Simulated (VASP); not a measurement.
# YHSe (P-6m2) in VASP: further runs, part 2 of 2

VASP 6.6.1. The steps go on from the part before.

## 4. Single point, r2SCAN (film at in-plane strain -0.02)

File POSCAR:

```
YHSe
1.0
    3.7621358254      0.0000000000      0.0000000000
   -1.8810679127      3.2581051973      0.0000000000
    0.0000000000      0.0000000000      3.9486545735
Y H Se
1 1 1
Direct
    0.0000000000      0.0000000000      0.0000000000
    0.3333333333      0.6666666667      0.0000000000
    0.6666666667      0.3333333333      0.5000000000
```

File INCAR.step1:

```
PREC = Accurate ; ENCUT = 550
ISMEAR = 0 ; SIGMA = 0.01
LREAL = F ; LASPH = T
NELM = 120 ; NBANDS = 16
GGA = PE ; ALGO = Normal
EDIFF = 1E-5 ; LWAVE = T
LCHARG = F ; GGA_COMPAT = F
```

File INCAR.step2:

```
PREC = Accurate ; ENCUT = 550
EDIFF = 1E-6 ; ISMEAR = 0
SIGMA = 0.01 ; LREAL = F
LASPH = T ; NELM = 120
ALGO = Normal ; ISIF = 2
LWAVE = F ; LCHARG = F
METAGGA = R2SCAN ; LMIXTAU = T
NBANDS = 16 ; ISTART = 1
GGA_COMPAT = F
```

File KPOINTS:

```
regular mesh
0
Gamma
  8 8 6
```

Potentials or basis: VASP PAW PBE potentials, release 64 (Y_sv, H, Se).

The run is started by

```console
$ cat potpaw_PBE.64/Y_sv/POTCAR potpaw_PBE.64/H/POTCAR potpaw_PBE.64/Se/POTCAR > POTCAR
$ cp INCAR.step1 INCAR
$ mpirun -np 1 vasp_std > vasp.out
$ cp INCAR.step2 INCAR
$ mpirun -np 1 vasp_std > vasp.out
```

OUTCAR:

```text
PREC = Accurate
   ENCUT = 550
   EDIFF = 1E-6
   ISMEAR = 0
   LREAL = F
   LASPH = T
   NELM = 120
   ISIF = 2
   METAGGA = R2SCAN
   ISTART = 1

 ion  position               nearest neighbor table
   1  0.000  0.000  0.000-   2 2.17   2 2.17   2 2.17   3 2.94   3 2.94   3 2.94   3 2.94   3 2.94
                             3 2.94
   2  0.333  0.667  0.000-   1 2.17   1 2.17   1 2.17
   3  0.667  0.333  0.500-   1 2.94   1 2.94   1 2.94   1 2.94   1 2.94   1 2.94

  LATTYP: Found a hexagonal cell.
 ALAT       =     3.7621358254
 C/A-ratio  =     1.0495778879

  Lattice vectors:

 A1 = (   3.7621358254,   0.0000000000,   0.0000000000)
 A2 = (  -1.8810679127,   3.2581051973,   0.0000000000)
 A3 = (   0.0000000000,   0.0000000000,   3.9486545735)

Analysis of symmetry for initial positions (statically):
=====================================================================
 Subroutine PRICEL returns:
 Original cell was already a primitive cell.

 Routine SETGRP: Setting up the symmetry group for a
 hexagonal supercell.

 Subroutine GETGRP returns: Found 12 space group operations
 (whereof 12 operations were pure point group operations)
 out of a pool of 24 trial point group operations.

The static configuration has the point symmetry D_3h.

Analysis of symmetry for dynamics (positions and initial velocities):
=====================================================================
 Subroutine PRICEL returns:
 Original cell was already a primitive cell.

 Routine SETGRP: Setting up the symmetry group for a
 hexagonal supercell.

 Subroutine GETGRP returns: Found 12 space group operations
 (whereof 12 operations were pure point group operations)
 out of a pool of 24 trial point group operations.

The dynamic configuration has the point symmetry D_3h.

 Subroutine INISYM returns: Found 12 space group operations
 (whereof 12 operations are pure point group operations),
[... 112 lines left out ...]
   EFERMI =   0.00;   METHOD = LEGACY
   ISMEAR =     0;   SIGMA  =   0.01  broadening in eV -4-tet -1-fermi 0-gaus
   EFERMI_NEDOS =   21; number of points for ismear=-14 and -15
   IALGO  =     38    algorithm
   IMIX   =      4    mixing-type and parameters
     AMIX     =   0.40;   BMIX     =  1.00
     AMIX_MAG =   1.60;   BMIX_MAG =  1.00
  volume/ion in A,a.u.               =      16.13       108.87
  Fermi-wavevector in a.u.,A,eV,Ry     =   1.177288  2.224752 18.857774  1.386007
  Thomas-Fermi vector in A             =   2.313637
   LORBIT       =      0    0 simple, 1 ext, 2 COOP (PROOUT), +10 PAW based schemes
   METAGGA = R2SCAN    functional components
   LHFCALC =     F    Hartree Fock is set to
   AEXX    =    0.0000 exact exchange contribution
   IVDW    =     0    specifies the selected vdW correction
   LEPSILON=     F    determine dielectric tensor
   LRPA    =     F    only Hartree local field effects (RPA)
 non-spin polarized calculation
 Gauss-broadening in eV      SIGMA  =   0.01
  energy-cutoff  :      550.00
  volume of cell :       48.40
 maximum number of plane-waves:      1437
 NGX is ok and might be reduce to    30
   NGX = 15   NGY = 15   NGZ = 15

 number of electron      18.0000000 magnetization

 Free energy of the ion-electron system (eV)
  ---------------------------------------------------
  ext. energy  EPLUGINS =         0.00000000
  ---------------------------------------------------
  free energy    TOTEN  =       -43.02993690 eV

  energy without entropy =      -43.02993690  energy(sigma->0) =      -43.02993690

 E-fermi :   3.8907     XC(G=0): -10.8993

 val. band max:        3.8103082832   @ k =   0.0000   0.0000   0.5000
 cond. band min:       6.2113741315   @ k =   0.0000   0.0000   0.0000
 fundamental gap:      2.4010658483
 Fermi energy:         3.8906839447

 k-point     1 :       0.0000    0.0000    0.0000
  band No.  band energies     occupation
      1     -39.4205      2.00000
      2     -18.7613      2.00000
      3     -18.6304      2.00000
      4     -18.6304      2.00000
      5      -9.6995      2.00000
      6       0.1522      2.00000
[... 433 lines left out ...]
      3     -18.8331      2.00000
      4     -18.6826      2.00000
      5      -8.7078      2.00000
      6      -0.7037      2.00000
[... 8 lines left out ...]
     15      12.0131      0.00000
     16      13.8455      0.00000

 [... further k-points ...]
[... 5 lines left out ...]
  --------------------------------------------------------------------------------------
  -------------------------------------------------------------------------------------
  Total        1.4079700      1.4079700     -0.0083884      0.0000000     -0.0000000      0.0000000
  in kB       46.6074413     46.6074413     -0.2776783      0.0000000     -0.0000000      0.0000000
  external PRESSURE =      30.9790681 kB  Pullay stress =       0.0000000 kB

 VOLUME and BASIS-vectors are now :
 -----------------------------------------------------------------------------
  energy-cutoff  :      550.00
  volume of cell :       48.40
      direct lattice vectors                 reciprocal lattice vectors
     3.762135825  0.000000000  0.000000000     0.265806458  0.153463430  0.000000000
    -1.881067913  3.258105197  0.000000000     0.000000000  0.306926861  0.000000000
     0.000000000  0.000000000  3.948654573     0.000000000  0.000000000  0.253250818

 POSITION                                       TOTAL-FORCE (eV/Angst)
 -----------------------------------------------------------------------------------
      0.00000      0.00000      0.00000         0.000000     -0.000000      0.000000
     -0.00000      2.17207      0.00000         0.000000     -0.000000      0.000000
      1.88107      1.08604      1.97433        -0.000000      0.000000      0.000000
 -----------------------------------------------------------------------------------
    total drift:                               -0.000000      0.000000      0.000000

  FREE ENERGIE OF THE ION-ELECTRON SYSTEM (eV)
  ---------------------------------------------------
  free  energy   TOTEN  =       -43.0299369017 eV

  energy  without entropy=      -43.0299369017  energy(sigma->0) =      -43.02993690
```

OUTCAR.step1:

```text
PREC = Accurate
   ENCUT = 550
   ISMEAR = 0
   LREAL = F
[... 684 lines left out ...]
      0.00000      0.00000      0.00000        -0.000000      0.000000      0.000000
     -0.00000      2.17207      0.00000         0.000000      0.000000      0.000000
      1.88107      1.08604      1.97433        -0.000000      0.000000      0.000000
 -----------------------------------------------------------------------------------
    total drift:                               -0.000000      0.000000      0.000000

  FREE ENERGIE OF THE ION-ELECTRON SYSTEM (eV)
  ---------------------------------------------------
  free  energy   TOTEN  =       -17.6521274451 eV

  energy  without entropy=      -17.6521274451  energy(sigma->0) =      -17.65212745
```

OSZICAR.step1:

```text
N       E                     dE             d eps       ncg     rms          rms(c)
DAV:   1     0.629505751218E+02    0.62951E+02   -0.91916E+03  1280   0.111E+03
DAV:   2    -0.154686364635E+02   -0.78419E+02   -0.75548E+02  1712   0.215E+02
DAV:   3    -0.187262227328E+02   -0.32576E+01   -0.32393E+01  1752   0.355E+01
DAV:   4    -0.188211252758E+02   -0.94903E-01   -0.94871E-01  1672   0.573E+00
DAV:   5    -0.188238261798E+02   -0.27009E-02   -0.27009E-02  1664   0.776E-01    0.296E+01
DAV:   6    -0.178116265813E+02    0.10122E+01   -0.11957E+00  1560   0.657E+00    0.211E+01
DAV:   7    -0.176957817428E+02    0.11584E+00   -0.11855E+00  1728   0.649E+00    0.477E+00
DAV:   8    -0.176555749026E+02    0.40207E-01   -0.32455E-01  1456   0.332E+00    0.352E-01
DAV:   9    -0.176521617546E+02    0.34131E-02   -0.20377E-02  1384   0.887E-01    0.228E-01
DAV:  10    -0.176521264149E+02    0.35340E-04   -0.12523E-03  1784   0.248E-01    0.226E-01
DAV:  11    -0.176521399894E+02   -0.13575E-04   -0.10775E-04  1472   0.825E-02    0.360E-02
DAV:  12    -0.176521272937E+02    0.12696E-04   -0.63758E-05  1656   0.468E-02    0.157E-02
DAV:  13    -0.176521274451E+02   -0.15141E-06   -0.34907E-06   784   0.142E-02
   1 F= -.17652127E+02 E0= -.17652127E+02  d E =-.291670-177
```

Run time: 87 s. Hardware: 1 thread of Intel Xeon 8481C, shared host; peak memory 0.21 GiB.

What came out:

```
Free energy            : -43.0299 eV
Pressure               : 3.1 GPa
Band gap on the k mesh : 2.40 eV (least direct gap 2.45 eV)
```

Caveat: the cell differs from its parent crystal (film at in-plane strain -0.02); the cell stands under pressure; the PAW data sets were made with another functional, which shifts forces and pressure a little.

## 5. Single point, r2SCAN (in-plane strain +0.01, then relaxed in part)

File POSCAR:

```
YHSe
1.0
    3.8773032486      0.0000000000      0.0000000000
   -1.9386516243      3.3578431115      0.0000000000
    0.0000000000      0.0000000000      3.9051617646
Y H Se
1 1 1
Direct
    0.0000000000      0.0000000000      0.0000000000
    0.3333333333      0.6666666667      0.0000000000
    0.6666666667      0.3333333333      0.5000000000
```

File INCAR.step1:

```
ALGO     = Normal         # electronic algorithm
EDIFF    = 1E-5           # SCF threshold, eV
ENCUT    = 550            # plane-wave cutoff, eV
GGA      = PE             # functional
GGA_COMPAT= False        
ISMEAR   = 0              # smearing method
LASPH    = True           # aspherical terms in the spheres
LCHARG   = False          # write CHGCAR
LREAL    = False          # projectors in reciprocal space
LWAVE    = True           # write WAVECAR
NBANDS   = 16             # bands
NELM     = 120            # most SCF steps
PREC     = Accurate       # precision mode
SIGMA    = 0.01           # smearing width, eV
```

File INCAR.step2:

```
ALGO     = Normal         # electronic algorithm
EDIFF    = 1E-6           # SCF threshold, eV
ENCUT    = 550            # plane-wave cutoff, eV
GGA_COMPAT= False        
ISIF     = 2              # what is computed and relaxed
ISMEAR   = 0              # smearing method
ISTART   = 1            
LASPH    = True           # aspherical terms in the spheres
LCHARG   = False          # write CHGCAR
LMIXTAU  = True         
LREAL    = False          # projectors in reciprocal space
LWAVE    = False          # write WAVECAR
METAGGA  = R2SCAN         # meta-GGA
NBANDS   = 16             # bands
NELM     = 120            # most SCF steps
PREC     = Accurate       # precision mode
SIGMA    = 0.01           # smearing width, eV
```

File KPOINTS:

```
k-points
0
Gamma
  8 8 6
```

The run is started by

```console
$ cat potpaw_PBE.64/Y_sv/POTCAR potpaw_PBE.64/H/POTCAR potpaw_PBE.64/Se/POTCAR > POTCAR
$ cp INCAR.step1 INCAR
$ mpirun -np 1 vasp_std > vasp.out
$ cp INCAR.step2 INCAR
$ mpirun -np 1 vasp_std > vasp.out
```

Wall time 3.1 min (1 thread of Intel Xeon 8481C, shared host); peak memory 0.21 GiB.

The run converged. Its results:

```yaml
Free_energy: -43.0519 eV
Pressure: -1.4 GPa
Band_gap_on_the_k_mesh: 1.93 eV (least direct gap 2.31 eV)
```

Stress tensor (GPa, compression positive):
```
-2.10  0.00  0.00
 0.00 -2.10  0.00
 0.00  0.00 -0.02
```

Levels at points of the mesh, in eV from the valence-band top:
| k point | band 7 | band 8 | band 9 | band 10 | band 11 | band 12 |
| --- | --- | --- | --- | --- | --- | --- |
| (0.00, 0.00, 0.00) | -1.59 | -1.49 | -1.49 | 1.93 | 4.29 | 4.29 |
| (0.50, 0.00, 0.00) | -2.23 | -1.98 | -1.45 | 3.23 | 3.86 | 4.86 |
| (0.00, 0.00, 0.50) | -1.13 | -1.13 | 0.00 | 2.31 | 2.31 | 4.20 |
| (0.50, 0.00, 0.50) | -3.53 | -3.19 | -2.25 | 4.20 | 5.28 | 5.47 |

Caveat: the cell differs from its parent crystal (in-plane strain +0.01, then relaxed in part); the PAW data sets were made with another functional, which shifts forces and pressure a little. A k mesh can miss the band edges.

## 6. Single point, r2SCAN (in-plane strain +0.005, then relaxed in part)

File POSCAR:

```
YHSe
1.0
    3.8581086781      0.0000000000      0.0000000000
   -1.9290543390      3.3412201258      0.0000000000
    0.0000000000      0.0000000000      3.9119937170
Y H Se
1 1 1
Direct
    0.0000000000      0.0000000000      0.0000000000
    0.3333333333      0.6666666667      0.0000000000
    0.6666666667      0.3333333333      0.5000000000
```

File INCAR.step1:

```
PREC = Accurate ; ENCUT = 550
ISMEAR = 0 ; SIGMA = 0.01
LREAL = F ; LASPH = T
NELM = 120 ; NBANDS = 16
GGA = PE ; ALGO = Normal
EDIFF = 1E-5 ; LWAVE = T
LCHARG = F ; GGA_COMPAT = F
```

File INCAR.step2:

```
PREC = Accurate ; ENCUT = 550
EDIFF = 1E-6 ; ISMEAR = 0
SIGMA = 0.01 ; LREAL = F
LASPH = T ; NELM = 120
ALGO = Normal ; ISIF = 2
LWAVE = F ; LCHARG = F
METAGGA = R2SCAN ; LMIXTAU = T
NBANDS = 16 ; ISTART = 1
GGA_COMPAT = F
```

File KPOINTS:

```
regular mesh
0
Gamma
  8 8 6
```

Potentials or basis: VASP PAW PBE potentials, release 64 (Y_sv, H, Se).

The run is started by

```console
$ cat potpaw_PBE.64/Y_sv/POTCAR potpaw_PBE.64/H/POTCAR potpaw_PBE.64/Se/POTCAR > POTCAR
$ cp INCAR.step1 INCAR
$ mpirun -np 1 vasp_std > vasp.out
$ cp INCAR.step2 INCAR
$ mpirun -np 1 vasp_std > vasp.out
```

Run time: 2.3 min. Hardware: 1 thread of Intel Xeon 8481C, shared host; peak memory 0.21 GiB.

Results (log left out):

* Free energy: -43.0567 eV
* Pressure: -0.7 GPa
* Band gap on the k mesh: 2.00 eV (least direct gap 2.33 eV)

Stress tensor (GPa, compression positive):
```
-1.07  0.00  0.00
 0.00 -1.07  0.00
 0.00  0.00 -0.02
```

Levels at points of the mesh, in eV from the valence-band top:
| k point | band 6 | band 7 | band 8 | band 9 | band 10 | band 11 | band 12 | band 13 |
| --- | --- | --- | --- | --- | --- | --- | --- | --- |
| (0.00, 0.00, 0.00) | -3.48 | -1.61 | -1.45 | -1.45 | 2.00 | 4.32 | 4.32 | 4.54 |
| (0.50, 0.00, 0.00) | -5.24 | -2.26 | -2.00 | -1.41 | 3.24 | 3.89 | 4.93 | 5.08 |
| (0.00, 0.00, 0.50) | -6.22 | -1.08 | -1.08 | 0.00 | 2.33 | 2.33 | 4.26 | 4.26 |
| (0.50, 0.00, 0.50) | -3.80 | -3.55 | -3.19 | -2.22 | 4.25 | 5.35 | 5.50 | 6.57 |

Caveat: the cell differs from its parent crystal (in-plane strain +0.005, then relaxed in part); the PAW data sets were made with another functional, which shifts forces and pressure a little.

## 7. The runs side by side

| cell | gap on the mesh (eV) | pressure (GPa) |
| --- | --- | --- |
| a = 3.820, b = 3.820, c = 3.926 Å, angles 90.0, 90.0, 120.0°, 3 atoms | 2.15 | 0.7 |
| a = 3.762, b = 3.762, c = 3.949 Å, angles 90.0, 90.0, 120.0°, 3 atoms | 2.40 | 3.1 |
| a = 3.877, b = 3.877, c = 3.905 Å, angles 90.0, 90.0, 120.0°, 3 atoms | 1.93 | -1.4 |
| a = 3.858, b = 3.858, c = 3.912 Å, angles 90.0, 90.0, 120.0°, 3 atoms | 2.00 | -0.7 |

Alike in all rows: task single point; level r2SCAN; potentials or basis VASP PAW PBE potentials, release 64 (Y_sv, H, Se); no spin polarisation; k mesh 8 × 8 × 6; cutoff (eV) 550; smearing gaussian 0.01 eV.

Caveats: the PAW data sets were made with another functional, which shifts forces and pressure a little; the cell stands under pressure (at least some runs).

Absolute energies hang on the potentials; compare differences alone.
